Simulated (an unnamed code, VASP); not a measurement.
# Cross-check of GaN between VASP and the unnamed code, part 2 of 2

Aim: how closely do two programs agree when they are given the same cell, functional and k mesh? The cell is taken from a series of runs on this material, whose earlier steps may have relaxed, scaled, displaced or heated it; both programs get it as it stands.

VASP 6.6.1 and the unnamed code.

So far: Starting point; VASP: G0W0 gap, PBE0.

**3. The unnamed code: G0W0 gap, PBE0**

Level of this step: the unnamed code beside VASP: G0W0 on Kohn-Sham DFT, plane waves, PBE0 (unnamed code).

The unnamed code runs on its PAW soft_1 files.

The same cell, functional and mesh now go to the unnamed code, which takes its cutoff from its data sets.

File input.yaml:

```yaml
crystal:
  lattice:
    - [0.0, 2.2535006075, 2.2535006075]
    - [2.2535006075, 0.0, 2.2535006075]
    - [2.2535006075, 2.2535006075, 0.0]
  atoms:
    - { symbol: Ga, position: [0.0, 0.0, 0.0] }
    - { symbol: "N", position: [0.75, 0.75, 0.75] }
kpoints:
  mp_grid: { grid: [6, 6, 6] }
hamiltonian:
  xc: pbe0
  pseudopotentials: { kind: paw, paw: { folder: soft_1 } }
scf:
  occupations: { method: fixed }
gw:
  n_empty_bands: 51
  ecut_chi: 100
  qp_bands: [v2, c2]
  qp_kpoints: band_edges
  screening: { model: contour_deformation }
```

The run is started by

```console
> dft run input.yaml --threads 3 --pin off --max-ram 92160MiB --backend cuda --events-out ev --progress --plain --runs-dir out --devices 1 --max-vram 13GiB
```

Numbers of over 12 decimals in the logs are rounded to 6 here.

What it wrote:

```text
GPUs: using 1 of 1 available (devices: 1).
Engine: dft, x86_64-unknown-linux-gnu
Pseudopotentials: kind: paw
Pseudopotential: Ga, paw, valence charge 13, recommended cutoff 420 eV (normal), soft_1/Ga.paw
Pseudopotential: N, paw, valence charge 5, recommended cutoff 420 eV (normal), soft_1/N.paw
Functional definition: PBE0
  parameter a = 0.25
  parameter kappa = 0.804
  parameter beta = 0.066725
  exchange = (1 - a)*pbe_x(kappa = kappa, mu = beta*pi^2/3) + a*exact_x
  correlation = pbe_c(beta = beta)
davidson cushion auto → on  (no smearing: the cushion is to keep the highest requested band from converging to the state above it; pin scf.eigensolver.cushion to override)
device memory: the entry about to start is reckoned to put 0.4 GiB on a device that reports 61.7 GiB free (of which the cap on the GPU budget leaves the run 13.0 GiB)
GPU FFT provider: cuFFT
GPU libraries: cuBLAS 13.8.2, cuFFT 12.4.0, cuSOLVER 12.3.4
Crystal: 2 atoms, lattice volume = 22.888 Å³
Basis set: ecut = 420 eV, 459 PW (Γ)
Bands: 13, of which v1, the nominal top of the filled ones, is band 9 counted from 1 (8 counted from 0)
Symmetry: 24 space group operations
Space group: F-43m (ITA 216), of the structure as read, at distance tolerance 2.8e-5 Å
k-points: 16 of 216 (time reversal used)
Non-local potential: Ga, projectors of the file, l = 0: 2, l = 1: 2, l = 2: 3, l = 3: 1
Non-local potential: N, projectors of the file, l = 0: 2, l = 1: 2, l = 2: 1
PAW form: soft (Blöchl's): semilocal exchange-correlation on the pseudo side does not see the compensation charge
PAW frozen core: Ga, regenerated for the run's functional, and the local potential with it (the file was generated under x = pbe(κ = 0.804, μ = 0.219515), c = pbe(β = 0.066725))
PAW frozen core: N, regenerated for the run's functional, and the local potential with it (the file was generated under x = pbe(κ = 0.804, μ = 0.219515), c = pbe(β = 0.066725))
PAW one-centre angular grid: Ga, 590 points (default); XC on 64 Gauss nodes
PAW one-centre angular grid: N, 110 points (default); XC on 64 Gauss nodes
Initial density: superposition of atomic densities (chi_scale 0.1, normalization cell, long waves kept (reshape's long-wave potential 0.00 eV rms))
Initial wavefunctions: pseudopotential atomic-orbital guess
GPU buffer pool allocated for 13824 grid points (all kernels)
GPU transforms: local potential and band sums: pruned to the plane-wave sphere, on 24×24×24
Functional: x = pbe(κ = 0.804, μ = 0.219515), c = pbe(β = 0.066725), warm-up for x = 0.75 pbe(κ = 0.804, μ = 0.219515) + 0.25 exact, c = pbe(β = 0.066725)
SCF iter   1: F=—  HF=-4168.562432 eV  |F-HF|=—  |Δ(HF+E_count)|=         —  Δρ=1.12e-1  dr2=2.53e0  ethr=1.00e-1  ⟨swp⟩=4.8  Hψ=644  notcnv=0
preconditioner: auto → none  [insulator: Δε(μ)=2.562 eV  Ē_g=19.123 eV  n_scr=8 (ndim 8)  ℏωp=32.9 eV  f_vac=0.000]
SCF iter   2: F=—  HF=-4168.028263 eV  |F-HF|=—  |Δ(HF+E_count)|=   5.34e-1  Δρ=6.17e-2  dr2=5.33e-1  ethr=1.40e-2  ⟨swp⟩=3.1  Hψ=566  notcnv=0
iter 3 solved again at ethr=2.56e-4 eV; its pass at ethr=2.96e-3 eV (dr2=4.61e-2 eV) is discarded
SCF iter   3: F=—  HF=-4167.905694 eV  |F-HF|=—  |Δ(HF+E_count)|=   1.23e-1  Δρ=2.07e-2  dr2=4.65e-2  ethr=2.56e-4  ⟨swp⟩=2.5  Hψ=1006  notcnv=0
SCF iter   4: F=—  HF=-4167.903497 eV  |F-HF|=—  |Δ(HF+E_count)|=   2.20e-3  Δρ=6.74e-3  dr2=4.74e-3  ethr=2.56e-4  ⟨swp⟩=2.2  Hψ=483  notcnv=0
SCF iter   5: F=-4167.901328 eV  HF=-4167.901343 eV  |F-HF|=1.52e-5  |Δ(HF+E_count)|=   2.15e-3  Δρ=9.30e-4  dr2=8.42e-5  ethr=2.63e-5  ⟨swp⟩=3.0  Hψ=600  notcnv=0
SCF 1 stopped early in 5 iterations: F = -4167.901328 eV  dr2 = 8.42e-5
  greatest PAW one-centre occupation: 0.995 electrons in one spin orbital (limit 2), on the Ga atom at site 0 (counted from 0), in its partial waves of l = 2
device memory: the entry about to start is reckoned to put 1.1 GiB on a device that reports 61.5 GiB free (of which the cap on the GPU budget leaves the run 13.0 GiB)
GPU FFT provider: cuFFT
GPU libraries: cuBLAS 13.8.2, cuFFT 12.4.0, cuSOLVER 12.3.4
Initial density: handed on by an earlier stage of this run
Initial wavefunctions: those handed on with the density
GPU buffer pool allocated for 13824 grid points (all kernels)
GPU transforms: local potential and band sums: pruned to the plane-wave sphere, on 24×24×24
Functional: x = 0.75 pbe(κ = 0.804, μ = 0.219515) + 0.25 exact, c = pbe(β = 0.066725)
[...]
SCF 2 stopped early in 5 iterations: F = -4168.493320 eV  dr2 = 6.38e-6
hybrid outer 1: dexx = +1.093e-2 eV, tail = 4.86e-5 eV
GPU FFT provider: cuFFT
GPU libraries: cuBLAS 13.8.2, cuFFT 12.4.0, cuSOLVER 12.3.4
GPU buffer pool allocated for 13824 grid points (all kernels)
GPU transforms: local potential and band sums: pruned to the plane-wave sphere, on 24×24×24
Exchange kernel: α = 0.2500, full range, Wigner–Seitz truncation, v(0) = 10060.4327 eV·Å³, q-mesh 6×6×6, nearest image of the exchange supercell L = 19.12 Å, pair-density grid 15×15×15, without the augmentation charges, whose exchange is taken in its separable form by FFT convolution over the k-point mesh (sized by the pseudopotential files, 18×18×18 at the most), smooth part of the exact exchange by density-matrix convolution in up to 1.49 GiB of GPU memory as planned if the GPU has room (build and FFT work areas not counted)
[...]
NSCF: frozen V_eff on 1 k-points
device memory: the entry about to start is reckoned to put 0.3 GiB on a device that reports 56.0 GiB free (of which the cap on the GPU budget leaves the run 13.0 GiB)
NSCF: frozen V_eff on 1 k-points
hybrid SCF converged: 2 outer / 8 inner (+5 warm-up), last move |dexx| = 5.94e-7 eV, tail = 4.95e-8 eV
Stability not checked: this state was not tested for a lower state beside it, because the functional holds exact exchange (a hybrid, or Hartree-Fock), whose exchange loop this test does not read (fock_operator; see scf.lower_state_search)
Free energy (F): -4168.493087 eV
Frozen-core exchange: fock
Harris-Foulkes:  -4168.493087 eV  (|F-HF|=2.38e-9)
Internal energy: -4168.493087 eV  (E = F + TS)
E sigma→0 (E₀):  -4168.493087 eV
Fermi energy:    8.435653 eV
--- Per-component energies (eV) ---
  E_band       = -54.253751
  E_kinetic    = 240.131307
  E_local      = -1417.363391  (includes V_loc(G=0)·N_el)
  E_nonlocal   = -54.379885
  E_hartree    = 900.389312
  E_xc         = -94.179471
  E_vxc        = -100.886349  (∫ρ·V_xc dr)
  E_exx        = -69.464822  (= α·E_x^exact, valence–valence)
  E_paw        = -2086.231905  (= ΣΔE_a)
  E_vpaw       = -383.608658  (= ΣTr[D̂ρ^β])
  E_aug_tail   = 0.000807  (compensation charges beyond the density's cutoff)
  E_ewald      = -1587.434954
  E_core_change = 0.039917  (= ΣΔE_core)
  E_smearing   = -0.000000  (= −TS)
  E_closure    = -0.000000  (closes the sum)
  Σ components = -4168.493087   (vs F -4168.493087, Δ=0.00e0)
--- Band table (eV; the first three rows and the last of 16) ---
  k-point 0: bands = [... 5 lower, -6.9695, 8.4357, 8.4357, 8.4357, 12.0900, 21.1145]
  k-point 1: bands = [... 5 lower, -6.9712, 6.0202, 8.1393, 8.1393, 13.7795, 20.0561]
  k-point 2: bands = [... 5 lower, -6.1522, 2.6215, 7.6157, 7.6157, 15.0575, 19.4877]
  k-point 15: bands = [... 5 lower, -4.5038, 2.1780, 4.6917, 4.7621, 15.6986, 18.8346]
  guard bands above this table: 2 of the run's 13 bands. The solve was not asked for them (output.publish_guard_bands: true or output.eigenvalues: true publishes all)
--- G₀W₀: contour deformation, 6 samples at zero and on the imaginary axis and 3 off it, 216 q-points, 51 empty bands' worth ---
  eigenvalues of the whole cell's RPA ε∞ on this k-mesh (on a slab, of 1 + 4πα/V) = 4.3663, 4.3663, 4.3663; static W/v taken at q = 0 is 0.229025
  bands read: the sum over 60 bands ends inside a degenerate multiplet in 1 slot, whose members it reads at an even weight; the widest, k=3: bands 60 to 61 (counted from 1) at 1/2 each
  gw.qp_kpoints: band_edges: 8 of 16 stored k-points solved, in 1 pass; an edge of the gap read off the rows below is read off those points alone
    valence top: of the k-points left out ik 4 came nearest to being solved in a further pass, in band 9 (counted from 1, as in the quasiparticle table): it holds the edge there only if its correction is more favourable than any solved in that band by at least 0.862 eV; those differ by 0.151 eV
    conduction bottom: of the k-points left out ik 4 came nearest to being solved in a further pass, in band 10 (counted from 1, as in the quasiparticle table): it holds the edge there only if its correction is more favourable than any solved in that band by at least 1.889 eV; those differ by 0.405 eV
    ik  band        ε_KS         Σx   Σc(E_QP)       V_xc       Z   E_QP_lin       E_QP  E_QP is
     0     8      8.4357   -23.6539     2.8808   -21.1529  0.8121     8.8145     8.8155  root
     0     9      8.4357   -23.6539     2.8808   -21.1529  0.8121     8.8145     8.8155  root
     0    10     12.0900   -10.8542    -3.4581   -14.6114  0.8415    12.3896    12.3892  root
     0    11     21.1145    -7.6284    -4.6847   -12.5455  0.8371    21.3474    21.3469  root
     1     8      8.1393   -23.3724     2.9190   -20.8165  0.8115     8.5016     8.5025  root
     1     9      8.1393   -23.3724     2.9190   -20.8165  0.8115     8.5016     8.5025  root
     1    10     13.7795   -11.0537    -3.5912   -14.9893  0.8343    14.1246    14.1239  root
     1    11     20.0561    -8.0022    -4.6570   -12.9178  0.8327    20.3152    20.3147  root
     2     8      7.6157   -22.9076     2.9960   -20.2505  0.8099     7.9539     7.9547  root
     2     9      7.6157   -22.9076     2.9960   -20.2505  0.8099     7.9539     7.9547  root
     2    10     15.0575    -9.8476    -4.0292   -14.1760  0.8395    15.3572    15.3566  root
     2    11     19.4877    -8.5744    -4.8245   -13.6756  0.8102    19.7652    19.7644  root
     3     8      7.3825   -22.6992     3.0303   -19.9977  0.8092     7.7105     7.7113  root
     3     9      7.3825   -22.6992     3.0303   -19.9977  0.8092     7.7105     7.7113  root
     3    10     15.2363    -9.6153    -4.0629   -13.9563  0.8450    15.5148    15.5143  root
     3    11     19.6094    -8.4743    -5.0004   -13.7126  0.7984    19.8479    19.8472  root
     6     8      5.9930   -21.9208     3.1351   -19.0306  0.8055     6.2375     6.2380  root
     6     9      6.8482   -22.2465     3.0855   -19.4537  0.8077     7.1403     7.1409  root
     6    10     16.3640    -9.3920    -4.1782   -13.8337  0.8380    16.6280    16.6275  root
     6    11     18.3002    -8.6983    -4.4702   -13.3896  0.8247    18.5218    18.5213  root
     8     8      6.5624   -22.0307     3.0587   -19.2303  0.8079     6.8201     6.8206  root
     8     9      7.9953   -23.2218     2.9431   -20.6413  0.8109     8.3570     8.3579  root
     8    10     15.3961   -10.6661    -3.9881   -15.0252  0.8274    15.7680    15.7671  root
     8    11     19.4591    -8.8999    -4.5949   -13.7971  0.8302    19.7622    19.7614  root
     9     8      6.1348   -21.7038     3.1725   -18.7818  0.8050     6.3847     6.3852  root
     9     9      6.1348   -21.7038     3.1725   -18.7818  0.8050     6.3847     6.3852  root
     9    10     14.6148    -8.1432    -3.8420   -12.0440  0.8463    14.6736    14.6736  root
     9    11     17.7337    -9.5426    -4.3534   -14.2460  0.8410    18.0846    18.0837  root
    12     8      5.5098   -21.1590     3.2535   -18.1346  0.8019     5.7384     5.7389  root
    12     9      5.5098   -21.1590     3.2535   -18.1346  0.8019     5.7384     5.7389  root
    12    10     13.6094    -8.0930    -3.6622   -11.7217  0.8538    13.5759    13.5759  root
    12    11     17.3254    -9.1600    -4.2121   -13.6385  0.8474    17.5923    17.5918  root
```

Run time: 28 s. Hardware: 1 × NVIDIA H100 80GB HBM3 (shared by up to 6 runs) with 3 threads of AMD EPYC 7R13 (Zen 3), shared host; peak memory 1.2 GiB.

In the SCF lines HF is the Harris–Foulkes energy and dr2 the Hartree energy of the density residual, in eV; the loop may stop once dr2 is under the threshold and the program's other checks hold. Hψ counts applications of the Hamiltonian.

**4. Comparison**

Known differences besides the potentials themselves: exact exchange at q = 0 is treated differently, which shows on coarse meshes; VASP keeps PBE cores, the unnamed code makes them for the functional; fixed occupations in the unnamed code, narrow Gaussian smearing in VASP; the cutoff is 420 eV in the unnamed code and 450 eV in VASP; the unnamed code integrates over frequency by contour deformation, VASP on a grid of NOMEGA points; the unnamed code's G0W0 levels solve the quasiparticle equation, VASP's are linearised. Total energies have different zeros and are not compared.

Compared:

```csv
quantity,unnamed code,VASP,difference
G0W0 gap on the mesh (eV),3.57,3.63,-0.05
Kohn-Sham gap under it (eV),3.65,3.70,-0.04
```

**5. Summary of results**

- difference in G0W0 gap on the mesh (G0W0 gap, PBE0): -0.053 eV

What this shows: The difference in G0W0 gap on the mesh is -0.053 eV (G0W0 gap, PBE0). How closely two codes agree says nothing of how well the functional describes the real material.

[Lines on the potential files, build, host, timing and source positions are cut from VASP's logs without a mark.]

[Logs are printed without paths, hosts, clocks, repeated set-up lines and the standing remarks that a program may print on its own settings, such as how far it seeks lower states.]

[Hosts, paths, dates, database ids (printed as entryN), source tags and the programs' standing remarks are cut or masked in the printed files.]

[VASP runs that did not converge can be left out without a line of their own.]
